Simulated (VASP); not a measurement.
# Hf8CO15 (a cell with a defect) in VASP: a series of runs

Hf8CO15 (a cell with a defect) is run at these levels: PBE, LDA; tasks: single point.

Everything below comes from runs of VASP 6.6.1. Logs are shortened: lines on timing, memory, paths and dates and some standing lists are left out, and cuts for length are marked.

### Step 1. The cell of the first run

The cell holds a defect, 24 atoms: a = 7.192 Å, b = 7.352 Å, c = 7.330 Å, α = 58.66°, β = 60.82°, γ = 60.52°.

### Step 2. Single point, PBE

File INCAR:

```
ALGO = Normal
EDIFF = 1E-6
ENCUT = 520
GGA = PE
GGA_COMPAT = False
ISIF = 2
ISMEAR = 0
LASPH = True
LCHARG = True
LELF = True
LREAL = False
LVHAR = True
LWAVE = False
NBANDS = 105
NELM = 120
PREC = Accurate
SIGMA = 0.01
```

File KPOINTS:

```
Automatic mesh
0
Gamma
  1 1 1
  0.25 0.25 0.25
```

File POSCAR:

```
Hf8CO15
1.0
    0.0000000000      5.0697034780      5.1017273329
    5.2943205230      0.0000000000      5.1017273329
    5.2943205230      5.0697034780      0.0000000000
Hf O C
8 15 1
Direct
    0.2395773660      0.0167492074      0.0173817862
    0.7432788202      0.5129754769      0.5260633843
    0.2883250097      0.4602818349      1.0099353102
    0.7738062844      0.9820444521      0.4868693483
    0.2294517390      0.0180890465      0.5091510212
    0.7245434824      0.5289675945      0.0122008127
    0.2381241293      0.5076773306      0.4619331869
    0.7553990664      0.9924733927      0.9745934931
    0.0203602760      0.3135054429      0.0671581168
    0.5441383711      0.8403952571      0.5284175052
    0.9167576233      0.9495403637      0.1639677277
    0.1023985170      0.3812107911      0.3517681202
    0.6067430309      0.8911114013      0.8462924295
    0.3478694203      0.6548667267      0.1072768196
    0.8311451321      0.1558802733      0.6208304761
    0.1326580440      0.8655615433      0.4000100371
    0.6443896723      0.3524645457      0.9159599413
    0.4064446163      0.0930714335      0.1413983374
    0.8960400928      0.5966092516      0.6482939242
    0.2008540370      0.1580207018      0.7131718267
    0.7282070765      0.6657731706      0.2011660711
    0.1125858037      0.7652319703      0.8122321722
    0.5676867192      0.2896306902      0.3512479454
    0.3955117475      0.4766778400      0.6664174489
```

Potentials or basis: VASP PAW PBE potentials, release 64 (Hf_pv, O, C).

The run is started by

```
cat potpaw_PBE.64/Hf_pv/POTCAR potpaw_PBE.64/O/POTCAR potpaw_PBE.64/C/POTCAR > POTCAR
mpirun -np 1 vasp_std > vasp.out
```

OUTCAR:

```text
EDIFF = 1E-6
   ENCUT = 520
   GGA = PE
   ISIF = 2
   ISMEAR = 0
   LASPH = True
   LREAL = False
   NELM = 120
   PREC = Accurate

 ion  position               nearest neighbor table
   1  0.240  0.017  0.017-  20 2.01   9 2.06  14 2.18  18 2.20  11 2.22  13 2.23  16 2.28   3 3.42
                             4 3.44   7 3.46   8 3.49   6 3.57   5 3.57   8 3.74   5 3.76   6 3.76
   2  0.743  0.513  0.526-  21 2.07  10 2.11  19 2.14  15 2.16  12 2.20  24 2.29  17 2.32   7 3.34
                             4 3.42   3 3.46   8 3.51   6 3.56   5 3.61   8 3.73   5 3.73   6 3.77
   3  0.288  0.460  0.010-  22 2.08  12 2.09  17 2.12  14 2.17  18 2.18  24 2.20   9 2.42   7 3.34
                             5 3.41   1 3.42   6 3.42   8 3.45   2 3.46   5 3.82   6 3.82
   4  0.774  0.982  0.487-  23 2.02  16 2.14  11 2.17  13 2.17  10 2.19  15 2.23  19 2.30   2 3.42
                             1 3.44   7 3.46   5 3.50   6 3.54   8 3.55   6 3.69   5 3.72   8 3.78
   5  0.229  0.018  0.509-  10 2.01  20 2.10  22 2.13  16 2.15  12 2.17  18 2.23  15 2.37   3 3.41
                             8 3.45   7 3.46   4 3.50   1 3.57   2 3.61   4 3.72   2 3.73   1 3.76
   6  0.725  0.529  0.012-   9 2.01  21 2.11  17 2.14  13 2.17  19 2.21  14 2.25  23 2.28   8 3.38
                             3 3.42   7 3.45   4 3.54   2 3.56   1 3.57   4 3.69   1 3.76   2 3.77
   7  0.238  0.508  0.462-  19 2.10  14 2.11  23 2.14  24 2.15  16 2.20  12 2.22  20 2.31   3 3.34
                             2 3.34   6 3.45   1 3.46   4 3.46   5 3.46   1 3.78
   8  0.755  0.992  0.975-  11 2.03  18 2.11  15 2.12  21 2.14  17 2.21  13 2.25  22 2.38   6 3.38
                             3 3.45   5 3.45   1 3.49   2 3.51   4 3.55   2 3.73   1 3.74   4 3.78
   9  0.020  0.314  0.067-   6 2.01   1 2.06   3 2.42
  10  0.544  0.840  0.528-   5 2.01   2 2.11   4 2.19
  11  0.917  0.950  0.164-   8 2.03   4 2.17   1 2.22
  12  0.102  0.381  0.352-   3 2.09   5 2.17   2 2.20   7 2.22
  13  0.607  0.891  0.846-   6 2.17   4 2.17   1 2.23   8 2.25
  14  0.348  0.655  0.107-   7 2.11   3 2.17   1 2.18   6 2.25
  15  0.831  0.156  0.621-   8 2.12   2 2.16   4 2.23   5 2.37
  16  0.133  0.866  0.400-   4 2.14   5 2.15   7 2.20   1 2.28
  17  0.644  0.352  0.916-   3 2.12   6 2.14   8 2.21   2 2.32
  18  0.406  0.093  0.141-   8 2.11   3 2.18   1 2.20   5 2.23
  19  0.896  0.597  0.648-   7 2.10   2 2.14   6 2.21   4 2.30
  20  0.201  0.158  0.713-   1 2.01   5 2.10   7 2.31
  21  0.728  0.666  0.201-   2 2.07   6 2.11   8 2.14
  22  0.113  0.765  0.812-   3 2.08   5 2.13   8 2.38
  23  0.568  0.290  0.351-   4 2.02   7 2.14   6 2.28
  24  0.396  0.477  0.666-   7 2.15   3 2.20   2 2.29

  LATTYP: Found a face centered orthorhombic cell.
 ALAT       =    10.1394069560
 B/A-ratio  =     1.0063167116
 C/A-ratio  =     1.0443057559

  Lattice vectors:

 A1 = (  -5.2943205230,   0.0000000000,  -5.1017273329)
 A2 = (  -5.2943205230,   5.0697034780,   0.0000000000)
 A3 = (   0.0000000000,   5.0697034780,  -5.1017273329)

Analysis of symmetry for initial positions (statically):
=====================================================================
 Subroutine PRICEL returns:
 Original cell was already a primitive cell.

 Routine SETGRP: Setting up the symmetry group for a
 face centered orthorhombic supercell.

 Subroutine GETGRP returns: Found  1 space group operations
 (whereof  1 operations were pure point group operations)
 out of a pool of  8 trial point group operations.

The static configuration has the point symmetry C_1 .

Analysis of symmetry for dynamics (positions and initial velocities):
=====================================================================
 Subroutine PRICEL returns:
 Original cell was already a primitive cell.

 Routine SETGRP: Setting up the symmetry group for a
 face centered orthorhombic supercell.

 Subroutine GETGRP returns: Found  1 space group operations
 (whereof  1 operations were pure point group operations)
 out of a pool of  8 trial point group operations.

The dynamic configuration has the point symmetry C_1 .

 Subroutine INISYM returns: Found  1 space group operations
 (whereof  1 operations are pure point group operations),
 and found     1 'primitive' translations

----------------------------------------------------------------------------------------

                                     Primitive cell

  volume of cell :     273.8672

  direct lattice vectors                    reciprocal lattice vectors
     0.000000000  5.069703478  5.101727333    -0.094440825  0.098625098  0.098006022
     5.294320523  0.000000000  5.101727333     0.094440825 -0.098625098  0.098006022
[... 59 lines left out ...]

 KPOINTS: Automatic mesh

Automatic generation of k-mesh.
 Grid dimensions read from file:
 generate k-points for:    1    1    1

 Generating k-lattice:

  Cartesian coordinates                     Fractional coordinates (reciprocal lattice)
    -0.094440825  0.098625098  0.098006022     1.000000000  0.000000000  0.000000000
     0.094440825 -0.098625098  0.098006022     0.000000000  1.000000000  0.000000000
     0.094440825  0.098625098 -0.098006022     0.000000000  0.000000000  1.000000000

  Length of vectors
     0.168080813  0.168080813  0.168080813

  Shift w.r.t. Gamma in fractional coordinates (k-lattice)
     0.250000000  0.250000000  0.250000000

 Subroutine IBZKPT returns following result:
 ===========================================

 Found      4 irreducible k-points:

 Following reciprocal coordinates:
            Coordinates               Weight
  0.250000  0.250000  0.250000      2.000000
  0.000000 -0.250000  0.000000      2.000000
  0.000000  0.000000 -0.250000      2.000000
 -0.250000  0.000000  0.000000      2.000000
   k-points           NKPTS =      4   k-points in BZ     NKDIM =      4   number of bands    NBANDS=    105
   number of dos      NEDOS =    301   number of ions     NIONS =     24
   total plane-waves  NPLWV = 169344
   dimension x,y,z NGX =    54 NGY =   56 NGZ =   56
   dimension x,y,z NGXF=   108 NGYF=  112 NGZF=  112
   ions per type =               8  15   1
   NGX,Y,Z   is equivalent  to a cutoff of  12.48, 12.66, 12.70 a.u.
   NGXF,Y,Z  is equivalent  to a cutoff of  24.96, 25.32, 25.40 a.u.
 SYSTEM =  unknown system
   PREC   = accura    normal or accurate (medium, high low for compatibility)
   ISTART =      0    job   : 0-new  1-cont  2-samecut
   ICHARG =      2    charge: 1-file 2-atom 10-const
   ISPIN  =      1    spin polarized calculation?
   LNONCOLLINEAR =      F non collinear calculations
   LSORBIT =      F    spin-orbit coupling
   LASPH  =      T    aspherical Exc in radial PAW
   ENCUT  =  520.0 eV  38.22 Ry    6.18 a.u.  13.37 13.67 13.63*2*pi/ulx,y,z
   NELM   =    120;   NELMIN=  2; NELMDL= -5     # of ELM steps
   EDIFF  = 0.1E-05   stopping-criterion for ELM
   LREAL  =      F    real-space projection
   EDIFFG = 0.1E-04   stopping-criterion for IOM
   NSW    =      0    number of steps for IOM
   IBRION =     -1    ionic relax: 0-MD 1-quasi-New 2-CG
   NFREE  =      0    steps in history (QN), initial steepest desc. (CG)
   ISIF   =      2    stress and relaxation
   ISYM   =      2    0-nonsym 1-usesym 2-fastsym
   POTIM  = 0.5000    time-step for ionic-motion
   TEBEG  =    0.0;   TEEND  =   0.0 temperature during run
   PSTRESS=    0.0 pullay stress
   NELECT =     174.0000    total number of electrons
   NUPDOWN=      -1.0000    fix difference up-down
   EMIN   =  10.00;   EMAX   =-10.00  energy-range for DOS
   EFERMI =   0.00;   METHOD = LEGACY
   ISMEAR =     0;   SIGMA  =   0.01  broadening in eV -4-tet -1-fermi 0-gaus
   EFERMI_NEDOS =   21; number of points for ismear=-14 and -15
   IALGO  =     38    algorithm
   IMIX   =      4    mixing-type and parameters
     AMIX     =   0.40;   BMIX     =  1.00
     AMIX_MAG =   1.60;   BMIX_MAG =  1.00
  volume/ion in A,a.u.               =      11.41        77.01
  Fermi-wavevector in a.u.,A,eV,Ry     =   1.407380  2.659562 26.949294  1.980717
  Thomas-Fermi vector in A             =   2.529645
   LORBIT       =      0    0 simple, 1 ext, 2 COOP (PROOUT), +10 PAW based schemes
   GGA     = PE    functional components
   LHFCALC =     F    Hartree Fock is set to
   AEXX    =    0.0000 exact exchange contribution
   IVDW    =     0    specifies the selected vdW correction
   LEPSILON=     F    determine dielectric tensor
   LRPA    =     F    only Hartree local field effects (RPA)
 non-spin polarized calculation
 Gauss-broadening in eV      SIGMA  =   0.01
  energy-cutoff  :      520.00
  volume of cell :      273.87
 maximum number of plane-waves:      7389
 NGX is ok and might be reduce to    54
   NGX = 27   NGY = 27   NGZ = 27

 number of electron     174.0000008 magnetization

 Free energy of the ion-electron system (eV)
  ---------------------------------------------------
  ext. energy  EPLUGINS =         0.00000000
  ---------------------------------------------------
  free energy    TOTEN  =      -238.13847252 eV

  energy without entropy =     -238.13847252  energy(sigma->0) =     -238.13847252

 E-fermi :   4.4233     XC(G=0): -11.6013

 val. band max:        4.3370049818   @ k =   0.0000  -0.2500   0.0000
 cond. band min:       5.2951133901   @ k =   0.0000  -0.2500   0.0000
 fundamental gap:      0.9581084082
 Fermi energy:         4.4232867122

 k-point     1 :       0.2500    0.2500    0.2500
  band No.  band energies     occupation
      1     -26.3410      2.00000
      2     -26.3027      2.00000
      3     -26.2809      2.00000
      4     -26.2560      2.00000
      5     -26.2348      2.00000
      6     -26.1856      2.00000
[... 397 lines left out ...]
     98       8.9980      0.00000
     99       9.0653      0.00000
 [bands above 99 left out]

------------------------ aborting loop because EDIFF is reached ----------------------------------------

  FORCE on cell =-STRESS in cart. coord.  units (eV):
  Direction    XX          YY          ZZ          XY          YZ          ZX
  --------------------------------------------------------------------------------------
  -------------------------------------------------------------------------------------
  Total       -5.5730759      1.0080716      1.7272171      5.1098931      2.1484752     -0.9543044
  in kB      -32.6035966      5.8974182     10.1045618     29.8938857     12.5690052     -5.5828698
  external PRESSURE =      -5.5338722 kB  Pullay stress =       0.0000000 kB

 VOLUME and BASIS-vectors are now :
 -----------------------------------------------------------------------------
  energy-cutoff  :      520.00
  volume of cell :      273.87
      direct lattice vectors                 reciprocal lattice vectors
     0.000000000  5.069703478  5.101727333    -0.094440825  0.098625098  0.098006022
     5.294320523  0.000000000  5.101727333     0.094440825 -0.098625098  0.098006022
     5.294320523  5.069703478  0.000000000     0.094440825  0.098625098 -0.098006022

 POSITION                                       TOTAL-FORCE (eV/Angst)
 -----------------------------------------------------------------------------------
      0.18070      1.30271      1.30771         0.164405      0.062534      0.069076
      5.50100      6.43519      6.40907         0.034705     -0.041687      0.213978
      2.48948      1.51209      3.81919         0.068308      0.043899     -0.035713
      7.77690      6.39125      8.95787        -0.025169      0.121214     -0.065736
      2.79138      3.74450      1.26289        -0.131794     -0.135394      0.019818
      2.86512      3.73508      6.39507        -0.112906     -0.121974     -0.018284
[... 16 lines left out ...]
      3.39302      4.65873      4.37380         0.035980      0.077245      0.140219
      6.05191      5.38367      4.44967         0.047176     -0.031576     -0.162789
 -----------------------------------------------------------------------------------
    total drift:                               -0.000497     -0.000111      0.000290

  FREE ENERGIE OF THE ION-ELECTRON SYSTEM (eV)
  ---------------------------------------------------
  free  energy   TOTEN  =      -238.1384725208 eV

  energy  without entropy=     -238.1384725208  energy(sigma->0) =     -238.13847252
```

Run time: 5.3 min. Hardware: 1 thread of Intel Xeon 8481C, shared host; peak memory 0.46 GiB.

Results:

- Free energy: -238.1385 eV
- Pressure: -0.6 GPa
- Largest force: 0.269 eV/Å
- Band gap on the k mesh: 0.96 eV

Forces on the atoms (eV/Å):
```
Hf   0.164  0.063  0.069
Hf   0.035 -0.042  0.214
Hf   0.068  0.044 -0.036
Hf  -0.025  0.121 -0.066
Hf  -0.132 -0.135  0.020
Hf  -0.113 -0.122 -0.018
Hf  -0.203 -0.162 -0.071
Hf   0.028 -0.010 -0.024
O   -0.027 -0.041  0.118
O    0.074 -0.043  0.089
O    0.024 -0.045 -0.090
O    0.006  0.201  0.031
O   -0.063  0.108  0.027
O    0.049 -0.095  0.054
O   -0.028 -0.039  0.012
O   -0.061 -0.066 -0.020
O    0.014  0.083 -0.056
O   -0.034 -0.080  0.007
O    0.132 -0.129  0.065
O   -0.058  0.097 -0.187
O    0.002  0.015 -0.159
O    0.065  0.232  0.045
O    0.036  0.077  0.140
C    0.047 -0.032 -0.163
```

Caveat: spin-orbit coupling is left out, which moves the levels of the heavy elements.

### Step 3. Single point, LDA

File INCAR:

```
SYSTEM = Hf8CO15
ALGO = Normal
EDIFF = 1E-6
ENCUT = 520
GGA = CA
GGA_COMPAT = .FALSE.
ISIF = 2
ISMEAR = -1
LASPH = .TRUE.
LCHARG = .FALSE.
LREAL = .FALSE.
LWAVE = .FALSE.
NBANDS = 105
NELM = 120
PREC = Accurate
SIGMA = 0.01
```

KPOINTS is that of step 2.

POSCAR is that of step 2.

Potentials or basis: VASP PAW LDA potentials, release 64 (Hf_pv, O, C).

The run is started by

```
cat potpaw_LDA.64/Hf_pv/POTCAR potpaw_LDA.64/O/POTCAR potpaw_LDA.64/C/POTCAR > POTCAR
mpirun -np 1 vasp_std > vasp.out
```

Wall time 7.6 min (1 thread of Intel Xeon 8481C, shared host); peak memory 0.37 GiB.

The run converged. Its results:

- Free energy: -259.2261 eV
- Pressure: -13.3 GPa
- Largest force: 0.503 eV/Å
- Band gap on the k mesh: 0.86 eV

Forces in eV/Å, atoms in the order of the input:
```
Hf   0.244  0.052  0.054
Hf   0.059  0.049  0.377
Hf   0.115  0.231 -0.016
Hf  -0.089  0.129 -0.072
Hf  -0.088 -0.108  0.036
Hf  -0.061 -0.141 -0.007
Hf  -0.319 -0.381 -0.083
Hf   0.051 -0.064 -0.086
O   -0.133 -0.132  0.090
O    0.020 -0.091  0.093
O    0.098 -0.119 -0.048
O   -0.035  0.293  0.026
O   -0.086  0.221 -0.004
O    0.068  0.025 -0.026
O    0.032  0.049 -0.049
O   -0.026 -0.151 -0.090
O    0.078 -0.021 -0.128
O   -0.044 -0.178  0.031
O    0.066 -0.226  0.033
O   -0.132  0.174 -0.188
O   -0.032  0.012 -0.119
O    0.019  0.303  0.179
O    0.075  0.133  0.144
C    0.119 -0.057 -0.150
```

Stress tensor (GPa, compression positive):
```
-16.22   3.08  -0.64
  3.08 -12.29   1.40
 -0.64   1.40 -11.40
```

Levels at points of the mesh, in eV from the valence-band top:
| k point | band 85 | band 86 | band 87 | band 88 | band 89 | band 90 |
| --- | --- | --- | --- | --- | --- | --- |
| (0.25, 0.25, 0.25) | -1.27 | -0.29 | -0.03 | 0.93 | 3.27 | 3.47 |

Caveat: spin-orbit coupling is left out, which moves the levels of the heavy elements.

[end of part 1 of 2]
